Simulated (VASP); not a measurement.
# ScAl3: vacancies and antisites compared, part 2 of 2

Aim: formation energies of the vacancies and antisites of ScAl3, in the two limits of its composition. The start is a computed cell from the Materials Project.

VASP 6.6.1, plane waves and PAW; the level of theory is named at each step.

So far, formation energy of the neutral defect (eV): step 7 (energies of this defect, 31 atoms, defect vacancy, element …) 2.18.

## Step 8: The defect cell, 31 atoms, defect Al vacancy

This step: PBE; plane waves and PAW (Sc_sv, Al) (VASP 6.6.1).

System of this step: Sc8Al23. The cell holds 31 atoms: 8 Sc and 23 Al. Its edges and angles: a = 8.207 Å, b = 8.207 Å, c = 8.207 Å, α = 90.0°, β = 90.0°, γ = 90.0°. It derives from ScAl3. Nearest the centre at fractional (0.250, 0.250, 0.000): Sc1 at 2.90 Å, Al27 at 2.90 Å, Al26 at 2.90 Å, Al25 at 2.90 Å, Al24 at 2.90 Å, Al21 at 2.90 Å, Al20 at 2.90 Å, Al17 at 2.90 Å.

INCAR reads:

```
SYSTEM = Sc8Al23
PREC = Normal
ENCUT = 300
EDIFF = 1E-05
NELM = 120
ISMEAR = 1
SIGMA = 0.2
LREAL = Auto
ALGO = Fast
GGA = PE
NBANDS = 104
LASPH = .TRUE.
LORBIT = 11
LWAVE = .FALSE.
LCHARG = .TRUE.
KPAR = 4
NCORE = 2
IBRION = 2
NSW = 50
ISIF = 2
EDIFFG = -0.03
POTIM = 0.4
MAXMIX = 40
ISYM = 2
```

POSCAR reads:

```
Sc8Al23
1.0
    8.2070806470      0.0000000000      0.0000000000
    0.0000000000      8.2070806470      0.0000000000
    0.0000000000      0.0000000000      8.2070806470
Sc Al
8 23
Direct
    0.0000000000      0.0000000000      0.0000000000
    0.0000000000      0.0000000000      0.5000000000
    0.0000000000      0.5000000000      0.0000000000
    0.0000000000      0.5000000000      0.5000000000
    0.5000000000      0.0000000000      0.0000000000
    0.5000000000      0.0000000000      0.5000000000
    0.5000000000      0.5000000000      0.0000000000
    0.5000000000      0.5000000000      0.5000000000
    0.2500000000      0.2500000000      0.5000000000
    0.2500000000      0.7500000000      0.0000000000
    0.2500000000      0.7500000000      0.5000000000
    0.7500000000      0.2500000000      0.0000000000
    0.7500000000      0.2500000000      0.5000000000
    0.7500000000      0.7500000000      0.0000000000
    0.7500000000      0.7500000000      0.5000000000
    0.0000000000      0.2500000000      0.2500000000
    0.0000000000      0.2500000000      0.7500000000
    0.0000000000      0.7500000000      0.2500000000
    0.0000000000      0.7500000000      0.7500000000
    0.5000000000      0.2500000000      0.2500000000
    0.5000000000      0.2500000000      0.7500000000
    0.5000000000      0.7500000000      0.2500000000
    0.5000000000      0.7500000000      0.7500000000
    0.2500000000      0.0000000000      0.2500000000
    0.2500000000      0.0000000000      0.7500000000
    0.2500000000      0.5000000000      0.2500000000
    0.2500000000      0.5000000000      0.7500000000
    0.7500000000      0.0000000000      0.2500000000
    0.7500000000      0.0000000000      0.7500000000
    0.7500000000      0.5000000000      0.2500000000
    0.7500000000      0.5000000000      0.7500000000
```

KPOINTS reads:

```
Automatic mesh
0
Monkhorst-Pack
3 3 3
0 0 0
```

Potentials, in the order of the species: Sc_sv and Al (PBE family, release 64).

Command:

```
$ mpirun -np 8 vasp_std
```

Run time: 2.2 min. Hardware: 8 MPI ranks of Intel Xeon Platinum 8488C (Sapphire Rapids), shared host; peak memory 2.1 GiB.

The run keeps the 16 symmetry operations of its start, so it cannot find a distortion of lower symmetry.

Step by step:

```
step  energy less that of the first step (eV)  largest force (eV/Å)
   1                                   0.0000                0.2080
   2                                  -0.0136                0.1771
   3                                  -0.0370                0.0647
   4                                  -0.0386                0.0525
   5                                  -0.0387                0.0493
   6                                  -0.0413                0.0450
   7                                  -0.0427                0.0355
   8                                  -0.0428                0.0294
```

The atoms that moved most (Å):

```
atom      dx      dy      dz  length
Al16   0.034   0.000  -0.031   0.046
Al25   0.000   0.034   0.031   0.046
Al24   0.000   0.034  -0.031   0.046
Al17   0.034   0.000   0.031   0.046
Al27   0.000  -0.034   0.031   0.046
Al26   0.000  -0.034  -0.031   0.046
Al21  -0.034   0.000   0.031   0.046
Al20  -0.034   0.000  -0.031   0.046
```

The relaxed structure:

```xyz
31
Lattice="8.2071 0.0000 0.0000 0.0000 8.2071 0.0000 0.0000 0.0000 8.2071" Properties=species:S:1:pos:R:3 pbc="T T T"
Sc   -0.0105   -0.0105    0.0000
Sc    0.0102    0.0102    4.1035
Sc   -0.0105    4.1140    0.0000
Sc    0.0102    4.0934    4.1035
Sc    4.1140   -0.0105    0.0000
Sc    4.0934    0.0102    4.1035
Sc    4.1140    4.1140    0.0000
Sc    4.0934    4.0934    4.1035
Al    2.0518    2.0518    4.1035
Al    2.0518    6.1553    0.0000
Al    2.0518    6.1553    4.1035
Al    6.1553    2.0518    0.0000
Al    6.1553    2.0518    4.1035
Al    6.1553    6.1553    0.0000
Al    6.1553    6.1553    4.1035
Al    0.0343    2.0518    2.0211
Al    0.0343    2.0518    6.1860
Al    0.0021    6.1553    2.0544
Al    0.0021    6.1553    6.1526
Al    4.0692    2.0518    2.0211
Al    4.0692    2.0518    6.1860
Al    4.1014    6.1553    2.0544
Al    4.1014    6.1553    6.1526
Al    2.0518    0.0343    2.0211
Al    2.0518    0.0343    6.1860
Al    2.0518    4.0692    2.0211
Al    2.0518    4.0692    6.1860
Al    6.1553    0.0021    2.0544
Al    6.1553    0.0021    6.1526
Al    6.1553    4.1014    2.0544
Al    6.1553    4.1014    6.1526
```

This step gave:

| Property | Result |
| --- | --- |
| electronic cycles | 64 |
| electrons | 157 |
| free energy (TOTEN) | -149.2858 eV |
| energy at zero smearing | -149.2983 eV |
| Fermi energy | 6.730 eV |

Valence density in the ab plane at fractional z = 0.000, through the centre, with atoms of Sc and Al within 0.45 Å of it. It is the smooth field of the valence electrons, not physical close to the nuclei.

Ten steps, logarithmic in the rise over the least value, from '0' (0.00 × 1e0 e/Å³) to '9' (9.01 × 1e0 e/Å³), each cell a mean:
```
98521111258997321112369
76322222235775222222246
33222222223332222222223
22222222222222222222222
12222112222112221112221
12221001222112221012221
12222112222112221112221
22222222222222222222222
43222222223432222222223
76322222236775222222257
98521111258997321112379
98521111258997421112379
87411111147886322222358
54211111124553222222235
21110000011222222222222
11100000011112222122221
11100000011112221012221
11100000011112221012221
11100000011112222122221
21110000111222222222222
54211111124553222222235
87411111147886322222368
98521111258997421112379
```
Columns run along a (8.2 Å), rows up along b (8.2 Å). Atoms in or near the plane, at fractional coordinates: Sc at (0.00, 0.00), Sc at (0.00, 0.50), Sc at (0.50, 0.00), Sc at (0.50, 0.50), Al at (0.25, 0.75), Al at (0.75, 0.25), Al at (0.75, 0.75).

The run ended after 8 ionic steps, 0.043 eV below its first step, once the forces on the free atoms met EDIFFG = -0.03.

The 12 first neighbours (Al and Sc) lie 2.90 Å from the site in the perfect crystal and 2.88 Å on average after the relaxation (-0.9 %).

## Step 9: This defect's formation energies, 31 atoms, defect vacancy, element Al

This step: point defect, PBE; plane waves and PAW (VASP 6.6.1).

Derived from the runs above.

This step gave:

```yaml
formation_energy_of_the_neutral_defect: 1.143 eV
```

Formation energy:

```
formation energy (eV)  largest move (Å)
                1.143           0.04604
```

The formation energy is the energy of the relaxed defect cell less that of the perfect cell, with each removed atom booked to its reference and each added atom taken from it.

References, in eV an atom: Al -3.750 (crystal Fm-3m) and Sc -6.249 (crystal P6_3/mmc). They were run at the supercell's cutoff and functional, without U, and count each element from its own phase.

## Step 10: The defect cell, 32 atoms, defect Sc on the Al site

This step: PBE; plane waves and PAW (Sc_sv, Al) (VASP 6.6.1).

System of this step: Sc9Al23. The cell holds 32 atoms: 9 Sc and 23 Al. Cell: a = 8.207 Å, b = 8.207 Å, c = 8.207 Å, α = 90.0°, β = 90.0°, γ = 90.0°. It derives from ScAl3. Nearest the centre at fractional (0.250, 0.250, 0.000): Sc9 at 0.00 Å, Sc1 at 2.90 Å, Al18 at 2.90 Å, Al17 at 2.90 Å, Al25 at 2.90 Å, Al26 at 2.90 Å, Al22 at 2.90 Å, Al21 at 2.90 Å.

Changes to INCAR since step 8:

```diff
@@ -1,2 +1,2 @@
-SYSTEM = Sc8Al23
+SYSTEM = Sc9Al23
 PREC = Normal
@@ -10,3 +10,3 @@
 GGA = PE
-NBANDS = 104
+NBANDS = 112
 LASPH = .TRUE.
```

Changes to POSCAR since step 8:

```diff
@@ -1,2 +1,2 @@
-Sc8Al23
+Sc9Al23
 1.0
@@ -6,3 +6,3 @@
 Sc Al
-8 23
+9 23
 Direct
@@ -16,2 +16,3 @@
     0.5000000000      0.5000000000      0.5000000000
+    0.2500000000      0.2500000000      0.0000000000
     0.2500000000      0.2500000000      0.5000000000
```

KPOINTS is that of step 8.

Command:

```
$ mpirun -np 8 vasp_std
```

Elapsed: 2.6 min, on 8 MPI ranks; peak memory 2.2 GiB; 21 min of CPU time.

Step by step:

```
step  energy less that of the first step (eV)  largest force (eV/Å)
   1                                   0.0000                0.6890
   2                                  -0.0650                0.4315
   3                                  -0.1087                0.1151
   4                                  -0.1087                0.1164
   5                                  -0.1139                0.0667
   6                                  -0.1150                0.0953
   7                                  -0.1161                0.0666
   8                                  -0.1171                0.0343
   9                                  -0.1176                0.0101
```

The atoms that moved most (Å):

```
atom      dx      dy      dz  length
 Sc1  -0.056  -0.056   0.000   0.079
 Sc3  -0.056   0.056   0.000   0.079
 Sc5   0.056  -0.056   0.000   0.079
 Sc7   0.056   0.056   0.000   0.079
Al30   0.000  -0.002  -0.022   0.022
Al29   0.000  -0.002   0.022   0.022
Al24   0.002   0.000  -0.022   0.022
Al23   0.002   0.000   0.022   0.022
```

The relaxed structure:

```cif
data_structure
_symmetry_space_group_name_H-M 'P 1'
_symmetry_Int_Tables_number 1
_cell_length_a 8.2071
_cell_length_b 8.2071
_cell_length_c 8.2071
_cell_angle_alpha 90.000
_cell_angle_beta 90.000
_cell_angle_gamma 90.000
_cell_volume 552.80
loop_
_atom_site_label
_atom_site_type_symbol
_atom_site_fract_x
_atom_site_fract_y
_atom_site_fract_z
_atom_site_occupancy
Sc1 Sc 0.99318 0.99318 0.00000 1
Sc2 Sc 0.99918 0.99918 0.50000 1
Sc3 Sc 0.99318 0.50682 0.00000 1
Sc4 Sc 0.99918 0.50082 0.50000 1
Sc5 Sc 0.50682 0.99318 0.00000 1
Sc6 Sc 0.50082 0.99918 0.50000 1
Sc7 Sc 0.50682 0.50682 0.00000 1
Sc8 Sc 0.50082 0.50082 0.50000 1
Sc9 Sc 0.25000 0.25000 0.00000 1
Al10 Al 0.25000 0.25000 0.50000 1
Al11 Al 0.25000 0.75000 0.00000 1
Al12 Al 0.25000 0.75000 0.50000 1
Al13 Al 0.75000 0.25000 0.00000 1
Al14 Al 0.75000 0.25000 0.50000 1
Al15 Al 0.75000 0.75000 0.00000 1
Al16 Al 0.75000 0.75000 0.50000 1
Al17 Al 0.99916 0.25000 0.25003 1
Al18 Al 0.99916 0.25000 0.74997 1
Al19 Al 0.99974 0.75000 0.25270 1
Al20 Al 0.99974 0.75000 0.74730 1
Al21 Al 0.50084 0.25000 0.25003 1
Al22 Al 0.50084 0.25000 0.74997 1
Al23 Al 0.50026 0.75000 0.25270 1
Al24 Al 0.50026 0.75000 0.74730 1
Al25 Al 0.25000 0.99916 0.25003 1
Al26 Al 0.25000 0.99916 0.74997 1
Al27 Al 0.25000 0.50084 0.25003 1
Al28 Al 0.25000 0.50084 0.74997 1
Al29 Al 0.75000 0.99974 0.25270 1
Al30 Al 0.75000 0.99974 0.74730 1
Al31 Al 0.75000 0.50026 0.25270 1
Al32 Al 0.75000 0.50026 0.74730 1
```

The run ended after 9 ionic steps, 0.118 eV below its first step, once the forces on the free atoms met EDIFFG = -0.03.

The 12 first neighbours (Al and Sc) lie 2.90 Å from the site in the perfect crystal and 2.93 Å on average after the relaxation (+1.0 %).

## Step 11: This defect's formation energies, 32 atoms, defect substitution, element Al

This step: point defect, PBE; plane waves and PAW (VASP 6.6.1).

Derived from the runs above.

Formation energy:

```
formation energy (eV)  largest move (Å)
               0.5743           0.07911
```

E_f is E(defect cell) less E(perfect cell), corrected for the atoms exchanged with their references.

References, in eV an atom: Al -3.750 (crystal Fm-3m) and Sc -6.249 (crystal P6_3/mmc). They were run at the supercell's cutoff and functional, without U, and count each element from its own phase.

## Step 12: Relaxing the defect, 32 atoms, defect Al on the Sc site

This step: PBE; plane waves and PAW (Al, Sc_sv) (VASP 6.6.1).

System of this step: Sc7Al25. The cell holds 32 atoms: 25 Al and 7 Sc. Its edges and angles: a = 8.207 Å, b = 8.207 Å, c = 8.207 Å, α = 90.0°, β = 90.0°, γ = 90.0°. It derives from ScAl3. Nearest the centre at fractional (0.000, 0.000, 0.000): Al1 at 0.00 Å, Al22 at 2.90 Å, Al23 at 2.90 Å, Al13 at 2.90 Å, Al12 at 2.90 Å, Al11 at 2.90 Å, Al18 at 2.90 Å, Al10 at 2.90 Å.

Changes to INCAR since step 10:

```diff
@@ -1,2 +1,2 @@
-SYSTEM = Sc9Al23
+SYSTEM = Sc7Al25
 PREC = Normal
@@ -10,3 +10,3 @@
 GGA = PE
-NBANDS = 112
+NBANDS = 104
 LASPH = .TRUE.
```

Changes to POSCAR since step 10:

```diff
@@ -1,2 +1,2 @@
-Sc9Al23
+Sc7Al25
 1.0
@@ -5,13 +5,6 @@
     0.0000000000      0.0000000000      8.2070806470
-Sc Al
-9 23
+Al Sc
+25 7
 Direct
     0.0000000000      0.0000000000      0.0000000000
-    0.0000000000      0.0000000000      0.5000000000
-    0.0000000000      0.5000000000      0.0000000000
-    0.0000000000      0.5000000000      0.5000000000
-    0.5000000000      0.0000000000      0.0000000000
-    0.5000000000      0.0000000000      0.5000000000
-    0.5000000000      0.5000000000      0.0000000000
-    0.5000000000      0.5000000000      0.5000000000
     0.2500000000      0.2500000000      0.0000000000
@@ -40 +33,8 @@
     0.7500000000      0.5000000000      0.7500000000
+    0.0000000000      0.0000000000      0.5000000000
+    0.0000000000      0.5000000000      0.0000000000
+    0.0000000000      0.5000000000      0.5000000000
+    0.5000000000      0.0000000000      0.0000000000
+    0.5000000000      0.0000000000      0.5000000000
+    0.5000000000      0.5000000000      0.0000000000
+    0.5000000000      0.5000000000      0.5000000000
```

KPOINTS is that of step 10.

Potentials, in the order of the species: Al and Sc_sv (PBE family, release 64).

Command:

```
$ mpirun -np 8 vasp_std
```

It took 44 s on 8 MPI ranks; peak memory 1.9 GiB; 5.7 min of CPU time.

Step by step:

```
step  energy less that of the first step (eV)  largest force (eV/Å)
   1                                   0.0000                0.2010
   2                                  -0.0203                0.1671
   3                                  -0.0520                0.0203
```

The atoms that moved most (Å):

```
atom      dx      dy      dz  length
Al18  -0.022   0.000  -0.022   0.031
 Al2  -0.022  -0.022   0.000   0.031
Al10   0.000  -0.022  -0.022   0.031
Al12   0.000   0.022  -0.022   0.031
Al11   0.000  -0.022   0.022   0.031
Al19  -0.022   0.000   0.022   0.031
Al22   0.022   0.000  -0.022   0.031
 Al6   0.022  -0.022   0.000   0.031
```

Final coordinates:

```xyz
32
Lattice="8.2071 0.0000 0.0000 0.0000 8.2071 0.0000 0.0000 0.0000 8.2071" Properties=species:S:1:pos:R:3 pbc="T T T"
Al    0.0000    0.0000    0.0000
Al    2.0298    2.0298    0.0000
Al    2.0416    2.0416    4.1035
Al    2.0298    6.1772    0.0000
Al    2.0416    6.1655    4.1035
Al    6.1772    2.0298    0.0000
Al    6.1655    2.0416    4.1035
Al    6.1772    6.1772    0.0000
Al    6.1655    6.1655    4.1035
Al    0.0000    2.0298    2.0298
Al    0.0000    2.0298    6.1772
Al    0.0000    6.1772    2.0298
Al    0.0000    6.1772    6.1772
Al    4.1035    2.0416    2.0416
Al    4.1035    2.0416    6.1655
Al    4.1035    6.1655    2.0416
Al    4.1035    6.1655    6.1655
Al    2.0298    0.0000    2.0298
Al    2.0298    0.0000    6.1772
Al    2.0416    4.1035    2.0416
Al    2.0416    4.1035    6.1655
Al    6.1772    0.0000    2.0298
Al    6.1772    0.0000    6.1772
Al    6.1655    4.1035    2.0416
Al    6.1655    4.1035    6.1655
Sc    0.0000    0.0000    4.1035
Sc    0.0000    4.1035    0.0000
Sc    0.0000    4.1035    4.1035
Sc    4.1035    0.0000    0.0000
Sc    4.1035    0.0000    4.1035
Sc    4.1035    4.1035    0.0000
Sc    4.1035    4.1035    4.1035
```

The run ended after 3 ionic steps, 0.052 eV below its first step, once the forces on the free atoms met EDIFFG = -0.03.

The 12 first neighbours (Al) lie 2.90 Å from the site in the perfect crystal and 2.87 Å on average after the relaxation (-1.1 %).

## Step 13: This defect's formation energies, 32 atoms, defect substitution, element Sc

This step: point defect, PBE; plane waves and PAW (VASP 6.6.1).

Derived from the runs above.

Formation energy:

```
formation energy (eV)  largest move (Å)
                2.333           0.03102
```

E_f is E(defect cell) less E(perfect cell), corrected for the atoms exchanged with their references.

References, in eV an atom: Al -3.750 (crystal Fm-3m) and Sc -6.249 (crystal P6_3/mmc). They were run at the supercell's cutoff and functional, without U, and count each element from its own phase.

## Step 14: The defect cell, 33 atoms, defect interstitial Sc

This step: PBE; plane waves and PAW (Sc_sv, Al) (VASP 6.6.1).

System of this step: Sc3Al8. The cell holds 33 atoms: 9 Sc and 24 Al. Cell: a = 8.207 Å, b = 8.207 Å, c = 8.207 Å, α = 90.0°, β = 90.0°, γ = 90.0°. It derives from ScAl3. Nearest the centre at fractional (0.000, 0.000, 0.250): Sc9 at 0.00 Å, Sc1 at 2.05 Å, Sc2 at 2.05 Å, Al30 at 2.05 Å, Al26 at 2.05 Å, Al20 at 2.05 Å, Al18 at 2.05 Å, Al16 at 3.55 Å.

Changes to INCAR since step 12:

```diff
@@ -1,2 +1,2 @@
-SYSTEM = Sc7Al25
+SYSTEM = Sc3Al8
 PREC = Normal
@@ -10,3 +10,3 @@
 GGA = PE
-NBANDS = 104
+NBANDS = 112
 LASPH = .TRUE.
```

Changes to POSCAR since step 12:

```diff
@@ -1,2 +1,2 @@
-Sc7Al25
+Sc3Al8
 1.0
@@ -5,6 +5,14 @@
     0.0000000000      0.0000000000      8.2070806470
-Al Sc
-25 7
+Sc Al
+9 24
 Direct
     0.0000000000      0.0000000000      0.0000000000
+    0.0000000000      0.0000000000      0.5000000000
+    0.0000000000      0.5000000000      0.0000000000
+    0.0000000000      0.5000000000      0.5000000000
+    0.5000000000      0.0000000000      0.0000000000
+    0.5000000000      0.0000000000      0.5000000000
+    0.5000000000      0.5000000000      0.0000000000
+    0.5000000000      0.5000000000      0.5000000000
+    0.0000000000      0.0000000000      0.2500000000
     0.2500000000      0.2500000000      0.0000000000
@@ -33,8 +41 @@
     0.7500000000      0.5000000000      0.7500000000
-    0.0000000000      0.0000000000      0.5000000000
-    0.0000000000      0.5000000000      0.0000000000
-    0.0000000000      0.5000000000      0.5000000000
-    0.5000000000      0.0000000000      0.0000000000
-    0.5000000000      0.0000000000      0.5000000000
-    0.5000000000      0.5000000000      0.0000000000
-    0.5000000000      0.5000000000      0.5000000000
```

KPOINTS is that of step 12.

Potentials, in the order of the species: Sc_sv and Al (PBE family, release 64).

Command:

```
$ mpirun -np 8 vasp_std
```

Run time: 4 min. Hardware: 8 MPI ranks; peak memory 2.2 GiB.

The run ended after 11 ionic steps, 6.055 eV below its first step, once the forces on the free atoms met EDIFFG = -0.03.

Sc is held at its start by the symmetry kept, and its nearest atoms are 2 Sc and 4 Al at 2.38 to 2.49 Å.

## Step 15: This defect's formation energies, 33 atoms, defect interstitial

This step: point defect, PBE; plane waves and PAW (VASP 6.6.1).

No new run; the numbers come from the runs before.

Formation energy:

```
formation energy (eV)  largest move (Å)
                7.758            0.4373
```

The formation energy is the energy of the relaxed defect cell less that of the perfect cell, with each removed atom booked to its reference and each added atom taken from it.

References, in eV an atom: Al -3.750 (crystal Fm-3m) and Sc -6.249 (crystal P6_3/mmc). They were run at the supercell's cutoff and functional, without U, and count each element from its own phase.

## Step 16: All defects in both limits

This step: native point defects, PBE; plane waves and PAW (VASP 6.6.1).

Derived from the runs above.

Neutral cells; the limits come from the host's formation enthalpy alone. Formation energies:

```
           defect  charge  formation energy, Al-rich (eV)  formation energy, Sc-rich (eV)
       Sc vacancy       0                           0.405                           2.181
       Al vacancy       0                           1.143                           0.551
Sc on the Al site       0                            2.35                          -0.018
Al on the Sc site       0                           0.557                           2.925
  interstitial Sc       0                           9.534                           7.758
```

## Step 17: Results

```json
{
  "host formation enthalpy": "-0.444 eV/atom"
}
```

What this shows: In the Al-rich limit the cheapest defect is the Sc vacancy, at 0.41 eV. In the Sc-rich limit the cheapest defect is the Sc on the Al site, at -0.02 eV, which is zero within the error of this cell. The supercell of 32 atoms is small. Potential shifts are not applied, only the charges listed were run, and a negative energy can also mean that the host's structure gives way. Each defect was run on one site, no other kinds were tried, and all belong to one structure, the phase of space group Pm-3m. The limits are set by the pure elements; where other compounds of the two lie between, the true range is narrower and the order of defects can differ.

[Lines on the potential files, build, host, timing and source positions are cut from VASP's logs without a mark.]

[Logs are printed without paths, hosts, clocks, repeated set-up lines and the standing remarks that a program may print on its own settings, such as how far it seeks lower states.]

[Hosts, paths, dates, database ids (printed as entryN), source tags and the programs' standing remarks are cut or masked in the printed files.]

[Runs that stopped without an error message from VASP are left out.]

[In band tables of VASP the shares of atoms and orbitals are scaled to a sum of 1 inside the atoms' spheres.]
